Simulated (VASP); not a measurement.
Li3Nd: single point with PBE

Crystal: Li3Nd.

```
Nd Li
1.0
     0.00000    3.66696    3.66696
     3.66696    0.00000    3.66696
     3.66696    3.66696    0.00000
Nd Li
1 3
Direct
  0.00000 0.00000 0.00000
  0.50000 0.50000 0.50000
  0.75000 0.75000 0.75000
  0.25000 0.25000 0.25000
```

The cell comes from a database or a generator and needn't be the stable form of this composition.

* Program: VASP 6.6.1
* Task: single point
* Functional: PBE
* Potentials or basis: VASP PAW PBE potentials, release 64 (Nd, Li_sv)
* Cutoff: 520 eV
* k mesh: 6 × 6 × 6
* Occupations: fermi-dirac, width 0.05 eV
* Spin: collinear spin, ferromagnetic start
* Starting moments: [3.0, 0.0, 0.0, 0.0] μB
* Further INCAR settings: ALGO = Normal; EDIFF = 1e-07; NBANDS = 24

```yaml
Band_gap_on_the_k_mesh: none (metal or under the smearing width)
Net_moment: 4.60 μB per cell
Site_moments: Nd +3.42; Li +0.01, +0.02 μB
Valence_electrons_inside_the_program's_atomic_spheres: Nd 11.20; Li 2.08, 2.09
```

Levels at points of the mesh, in eV from the Fermi level:
Spin up:
| k point | band 11 | band 12 | band 13 | band 14 | band 15 | band 16 |
| --- | --- | --- | --- | --- | --- | --- |
| (0.00, 0.00, 0.00) | -0.61 | -0.15 | -0.15 | -0.15 | 0.03 | 0.03 |
| (0.50, 0.00, 0.00) | -0.67 | -0.61 | -0.19 | -0.19 | 0.06 | 0.10 |
| (0.50, 0.50, 0.00) | -0.72 | -0.66 | -0.41 | 0.10 | 0.10 | 0.13 |
Spin down:
```csv
k point,band 7,band 8,band 9,band 10,band 11,band 12
"(0.00, 0.00, 0.00)",-17.60,-3.27,0.52,0.52,0.52,1.75
"(0.50, 0.00, 0.00)",-17.61,-1.77,-0.95,0.36,0.36,1.77
"(0.50, 0.50, 0.00)",-17.62,-1.50,-0.27,0.23,0.96,0.96
```

Wall time 3.9 min on 1 thread of Intel(R) Xeon(R) Platinum 8375C CPU @ 2.90GHz (Ice Lake), on a shared host, peak memory 0.32 GiB.

Caveat: the magnetic or orbital state may not be the lowest; spin-orbit coupling is left out, which moves the levels of the heavy elements; without U or exact exchange the f levels are misplaced, which can close gaps and shift moments and volumes. The state reached can hang on the start; a lower one may exist.
